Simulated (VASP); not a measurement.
# BiSb (R-3m) in VASP: single point with r2SCAN

Aim: the single point of BiSb with r2SCAN.

Everything below comes from runs of VASP 6.6.1. Logs are shortened: lines on timing, memory, paths and dates and some standing lists are left out, and cuts for length are marked.

### Step 1. The cell of the first run

The structure is trigonal, space group R-3m (No. 166). Conventional cell: a = 4.405 Å, b = 4.405 Å, c = 10.828 Å, α = 90.00°, β = 90.00°, γ = 120.00°. Sb (site symmetry -3m) has 6 Bi at 3.12 Å within 4.1 Å. Within 4.1 Å of Bi (site symmetry -3m) lie 6 Sb at 3.12 Å.

### Step 2. Single point, r2SCAN

Input file POSCAR:

```
BiSb
1.0
    2.2025667708      1.2716525180      3.6093476618
   -2.2025667708      1.2716525180      3.6093476618
    0.0000000000     -2.5433050361      3.6093476618
Sb Bi
1 1
Direct
    0.5000000000      0.5000000000      0.5000000000
    0.0000000000      0.0000000000      0.0000000000
```

Input file INCAR.step1:

```
SYSTEM = BiSb
ALGO = Normal ; EDIFF = 1E-4
ENCUT = 520 ; GGA = PE
ISMEAR = 0 ; LASPH = .True.
LCHARG = .False. ; LREAL = .False.
LWAVE = .True. ; NBANDS = 17
NELM = 100 ; PREC = Accurate
SIGMA = 0.1
```

Input file INCAR.step2:

```
SYSTEM = BiSb
ALGO = Normal ; EDIFF = 1E-6
ENCUT = 520 ; ISIF = 2
ISMEAR = 0 ; ISTART = 1
LASPH = .True. ; LCHARG = .False.
LMIXTAU = .True. ; LREAL = .False.
LWAVE = .False. ; METAGGA = R2SCAN
NBANDS = 17 ; NELM = 100
PREC = Accurate ; SIGMA = 0.1
```

Input file KPOINTS:

```
k-points
0
Gamma
  6 6 6
  0 0 0
```

Potentials or basis: VASP PAW PBE potentials, release 64 (Sb, Bi_d).

Launch:

```sh
cat potpaw_PBE.64/Sb/POTCAR potpaw_PBE.64/Bi_d/POTCAR > POTCAR
cp INCAR.step1 INCAR
mpirun -np 1 vasp_std > vasp.out
cp INCAR.step2 INCAR
mpirun -np 1 vasp_std > vasp.out
```

OUTCAR:

```text
SYSTEM = BiSb
   EDIFF = 1E-6
   ENCUT = 520
   ISIF = 2
   ISMEAR = 0
   ISTART = 1
   LASPH = .True.
   LREAL = .False.
   METAGGA = R2SCAN
   NELM = 100
   PREC = Accurate

 ion  position               nearest neighbor table
   1  0.500  0.500  0.500-   2 3.12   2 3.12   2 3.12   2 3.12   2 3.12   2 3.12
   2  0.000  0.000  0.000-   1 3.12   1 3.12   1 3.12   1 3.12   1 3.12   1 3.12

  LATTYP: Found a trigonal (rhomboedric) cell.
 ALAT       =     4.4154038377
 COS(alpha) =     0.5023233100

  Lattice vectors:

 A1 = (   2.2025667708,   1.2716525180,   3.6093476618)
 A2 = (  -2.2025667708,   1.2716525180,   3.6093476618)
 A3 = (   0.0000000000,  -2.5433050361,   3.6093476618)

Analysis of symmetry for initial positions (statically):
=====================================================================
 Subroutine PRICEL returns:
 Original cell was already a primitive cell.

 Routine SETGRP: Setting up the symmetry group for a
 trigonal (rhombohedral) supercell.

 Subroutine GETGRP returns: Found 12 space group operations
 (whereof 12 operations were pure point group operations)
 out of a pool of 12 trial point group operations.

The static configuration has the point symmetry D_3d.

Analysis of symmetry for dynamics (positions and initial velocities):
=====================================================================
 Subroutine PRICEL returns:
 Original cell was already a primitive cell.

 Routine SETGRP: Setting up the symmetry group for a
 trigonal (rhombohedral) supercell.

 Subroutine GETGRP returns: Found 12 space group operations
 (whereof 12 operations were pure point group operations)
 out of a pool of 12 trial point group operations.

The dynamic configuration has the point symmetry D_3d.

 Subroutine INISYM returns: Found 12 space group operations
 (whereof 12 operations are pure point group operations),
 and found     1 'primitive' translations

----------------------------------------------------------------------------------------

                                     Primitive cell

  volume of cell :      60.6565

  direct lattice vectors                    reciprocal lattice vectors
     2.202566771  1.271652518  3.609347662     0.227007874  0.131063057  0.092352792
    -2.202566771  1.271652518  3.609347662    -0.227007874  0.131063057  0.092352792
     0.000000000 -2.543305036  3.609347662     0.000000000 -0.262126114  0.092352792

  length of vectors
     4.415403838  4.415403838  4.415403838     0.277919301  0.277919301  0.277919301

  position of ions in fractional coordinates (direct lattice)
     0.500000000  0.500000000  0.500000000
     0.000000000  0.000000000  0.000000000

  ion indices of the primitive-cell ions
   primitive index   ion index
                 1           1
                 2           2

----------------------------------------------------------------------------------------

 KPOINTS: k-points

Automatic generation of k-mesh.
 Grid dimensions read from file:
 generate k-points for:    6    6    6

 Generating k-lattice:

  Cartesian coordinates                     Fractional coordinates (reciprocal lattice)
     0.037834646  0.021843843  0.015392132     0.166666667 -0.000000000  0.000000000
    -0.037834646  0.021843843  0.015392132    -0.000000000  0.166666667  0.000000000
     0.000000000 -0.043687686  0.015392132     0.000000000  0.000000000  0.166666667

  Length of vectors
     0.046319884  0.046319884  0.046319884

  Shift w.r.t. Gamma in fractional coordinates (k-lattice)
     0.000000000  0.000000000  0.000000000

 Subroutine IBZKPT returns following result:
 ===========================================

 Found     32 irreducible k-points:

 Following reciprocal coordinates:
            Coordinates               Weight
  0.000000  0.000000  0.000000      1.000000
  0.166667  0.000000  0.000000      6.000000
  0.333333  0.000000  0.000000      6.000000
  0.500000  0.000000  0.000000      3.000000
  0.166667  0.166667  0.000000      6.000000
  0.333333  0.166667  0.000000     12.000000
[... 16 lines left out ...]
  0.500000  0.500000  0.166667      6.000000
 -0.333333  0.500000  0.166667     12.000000
 [... further k-points ...]
   k-points           NKPTS =     32   k-points in BZ     NKDIM =     32   number of bands    NBANDS=     17
   number of dos      NEDOS =    301   number of ions     NIONS =      2
   total plane-waves  NPLWV =  46656
   dimension x,y,z NGX =    36 NGY =   36 NGZ =   36
   dimension x,y,z NGXF=    72 NGYF=   72 NGZF=   72
   ions per type =               1   1
   NGX,Y,Z   is equivalent  to a cutoff of  13.55, 13.55, 13.55 a.u.
   NGXF,Y,Z  is equivalent  to a cutoff of  27.11, 27.11, 27.11 a.u.
 SYSTEM =  BiSb
   PREC   = accura    normal or accurate (medium, high low for compatibility)
   ISTART =      1    job   : 0-new  1-cont  2-samecut
   ICHARG =      0    charge: 1-file 2-atom 10-const
   ISPIN  =      1    spin polarized calculation?
   LNONCOLLINEAR =      F non collinear calculations
   LSORBIT =      F    spin-orbit coupling
   LASPH  =      T    aspherical Exc in radial PAW
   ENCUT  =  520.0 eV  38.22 Ry    6.18 a.u.   8.21  8.21  8.21*2*pi/ulx,y,z
   NELM   =    100;   NELMIN=  2; NELMDL=  0     # of ELM steps
   EDIFF  = 0.1E-05   stopping-criterion for ELM
   LREAL  =      F    real-space projection
   EDIFFG = 0.1E-04   stopping-criterion for IOM
   NSW    =      0    number of steps for IOM
   IBRION =     -1    ionic relax: 0-MD 1-quasi-New 2-CG
   NFREE  =      0    steps in history (QN), initial steepest desc. (CG)
   ISIF   =      2    stress and relaxation
   ISYM   =      2    0-nonsym 1-usesym 2-fastsym
   POTIM  = 0.5000    time-step for ionic-motion
   TEBEG  =    0.0;   TEEND  =   0.0 temperature during run
   PSTRESS=    0.0 pullay stress
   NELECT =      20.0000    total number of electrons
   NUPDOWN=      -1.0000    fix difference up-down
   EMIN   =  10.00;   EMAX   =-10.00  energy-range for DOS
   EFERMI =   0.00;   METHOD = LEGACY
   ISMEAR =     0;   SIGMA  =   0.10  broadening in eV -4-tet -1-fermi 0-gaus
   EFERMI_NEDOS =   21; number of points for ismear=-14 and -15
   IALGO  =     38    algorithm
   IMIX   =      4    mixing-type and parameters
     AMIX     =   0.40;   BMIX     =  1.00
     AMIX_MAG =   1.60;   BMIX_MAG =  1.00
  volume/ion in A,a.u.               =      30.33       204.67
  Fermi-wavevector in a.u.,A,eV,Ry     =   1.130991  2.137262 17.403753  1.279140
  Thomas-Fermi vector in A             =   2.267688
   LORBIT       =      0    0 simple, 1 ext, 2 COOP (PROOUT), +10 PAW based schemes
   METAGGA = R2SCAN    functional components
   LHFCALC =     F    Hartree Fock is set to
   AEXX    =    0.0000 exact exchange contribution
   IVDW    =     0    specifies the selected vdW correction
   LEPSILON=     F    determine dielectric tensor
   LRPA    =     F    only Hartree local field effects (RPA)
 non-spin polarized calculation
 Gauss-broadening in eV      SIGMA  =   0.10
  energy-cutoff  :      520.00
  volume of cell :       60.66
 maximum number of plane-waves:      1660
 NGX is ok and might be reduce to    36
   NGX = 17   NGY = 17   NGZ = 17

 number of electron      19.9999997 magnetization

 Free energy of the ion-electron system (eV)
  ---------------------------------------------------
  ext. energy  EPLUGINS =         0.00000000
  ---------------------------------------------------
  free energy    TOTEN  =       -84.04214512 eV

  energy without entropy =      -84.03594090  energy(sigma->0) =      -84.03904301

 E-fermi :   7.4931     XC(G=0): -10.5290

 val. band max:        7.4805471650   @ k =   0.3333   0.1667   0.1667
 cond. band min:       7.7358167525   @ k =  -0.1667   0.5000   0.1667
 fundamental gap:      0.2552695874
 Fermi energy:         7.4930504403

 k-point     1 :       0.0000    0.0000    0.0000
  band No.  band energies     occupation
      1     -16.2737      2.00000
      2     -16.2737      2.00000
      3     -16.2593      2.00000
      4     -16.2588      2.00000
      5     -16.2588      2.00000
      6      -6.3903      2.00000
[... 9 lines left out ...]
     16      12.9462      0.00000
     17      14.5728      0.00000

 k-point     2 :       0.1667    0.0000    0.0000
  band No.  band energies     occupation
      1     -16.2757      2.00000
      2     -16.2757      2.00000
      3     -16.2582      2.00000
      4     -16.2567      2.00000
      5     -16.2563      2.00000
      6      -6.0867      2.00000
[... 9 lines left out ...]
     16      13.5105      0.00000
     17      16.5957      0.00000

 k-point     3 :       0.3333    0.0000    0.0000
  band No.  band energies     occupation
      1     -16.2805      2.00000
      2     -16.2804      2.00000
      3     -16.2569      2.00000
      4     -16.2510      2.00000
      5     -16.2505      2.00000
      6      -5.2196      2.00000
[... 9 lines left out ...]
     16      15.0867      0.00000
     17      19.3924      0.00000

 k-point     4 :       0.5000    0.0000    0.0000
  band No.  band energies     occupation
      1     -16.2831      2.00000
      2     -16.2829      2.00000
      3     -16.2562      2.00000
      4     -16.2480      2.00000
      5     -16.2474      2.00000
      6      -4.3292      2.00000
[... 9 lines left out ...]
     16      16.9564      0.00000
     17      17.0050      0.00000
[... 343 lines left out ...]
      1     -16.2893      2.00000
      2     -16.2743      2.00000
      3     -16.2583      2.00000
      4     -16.2482      2.00000
      5     -16.2458      2.00000
      6      -4.5846      2.00000
[... 9 lines left out ...]
     16      16.5059      0.00000
     17      17.3501      0.00000

 k-point    23 :       0.5000    0.5000    0.1667
  band No.  band energies     occupation
      1     -16.2954      2.00000
      2     -16.2697      2.00000
      3     -16.2619      2.00000
      4     -16.2442      2.00000
      5     -16.2429      2.00000
      6      -4.2362      2.00000
[... 9 lines left out ...]
     16      17.7152      0.00000
     17      18.7915      0.00000

 k-point    24 :      -0.3333    0.5000    0.1667
  band No.  band energies     occupation
      1     -16.2943      2.00000
      2     -16.2717      2.00000
      3     -16.2593      2.00000
      4     -16.2472      2.00000
      5     -16.2408      2.00000
      6      -3.9105      2.00000
[... 9 lines left out ...]
     16      18.6278      0.00000
     17      19.2149      0.00000

 [... further k-points ...]

------------------------ aborting loop because EDIFF is reached ----------------------------------------

  FORCE on cell =-STRESS in cart. coord.  units (eV):
  Direction    XX          YY          ZZ          XY          YZ          ZX
  --------------------------------------------------------------------------------------
  -------------------------------------------------------------------------------------
  Total        1.4268814      1.4268814      1.3868553     -0.0000000     -0.0000000      0.0000000
  in kB       37.6895496     37.6895496     36.6323040     -0.0000000     -0.0000000      0.0000000
  external PRESSURE =      37.3371344 kB  Pullay stress =       0.0000000 kB

 VOLUME and BASIS-vectors are now :
 -----------------------------------------------------------------------------
  energy-cutoff  :      520.00
  volume of cell :       60.66
      direct lattice vectors                 reciprocal lattice vectors
     2.202566771  1.271652518  3.609347662     0.227007874  0.131063057  0.092352792
    -2.202566771  1.271652518  3.609347662    -0.227007874  0.131063057  0.092352792
     0.000000000 -2.543305036  3.609347662     0.000000000 -0.262126114  0.092352792

 POSITION                                       TOTAL-FORCE (eV/Angst)
 -----------------------------------------------------------------------------------
      0.00000     -0.00000      5.41402        -0.000000      0.000000      0.000000
      0.00000      0.00000      0.00000         0.000000     -0.000000      0.000000
 -----------------------------------------------------------------------------------
    total drift:                                0.000000      0.000000      0.000000

  FREE ENERGIE OF THE ION-ELECTRON SYSTEM (eV)
  ---------------------------------------------------
  free  energy   TOTEN  =       -84.0421451222 eV

  energy  without entropy=      -84.0359408962  energy(sigma->0) =      -84.03904301
```

Wall time 64 s (1 thread of Intel Xeon 6975P-C (Granite Rapids), shared host); peak memory 0.23 GiB.

Results:

```yaml
Free_energy: -84.0421 eV
Pressure: 3.7 GPa
Band_gap_on_the_k_mesh: zero (bands 10 and 11 overlap by 0.46 eV)
```

Caveat: the cell stands under pressure; the PAW data sets were made with another functional, which shifts forces and pressure a little; spin-orbit coupling is left out, which moves the levels of the heavy elements.
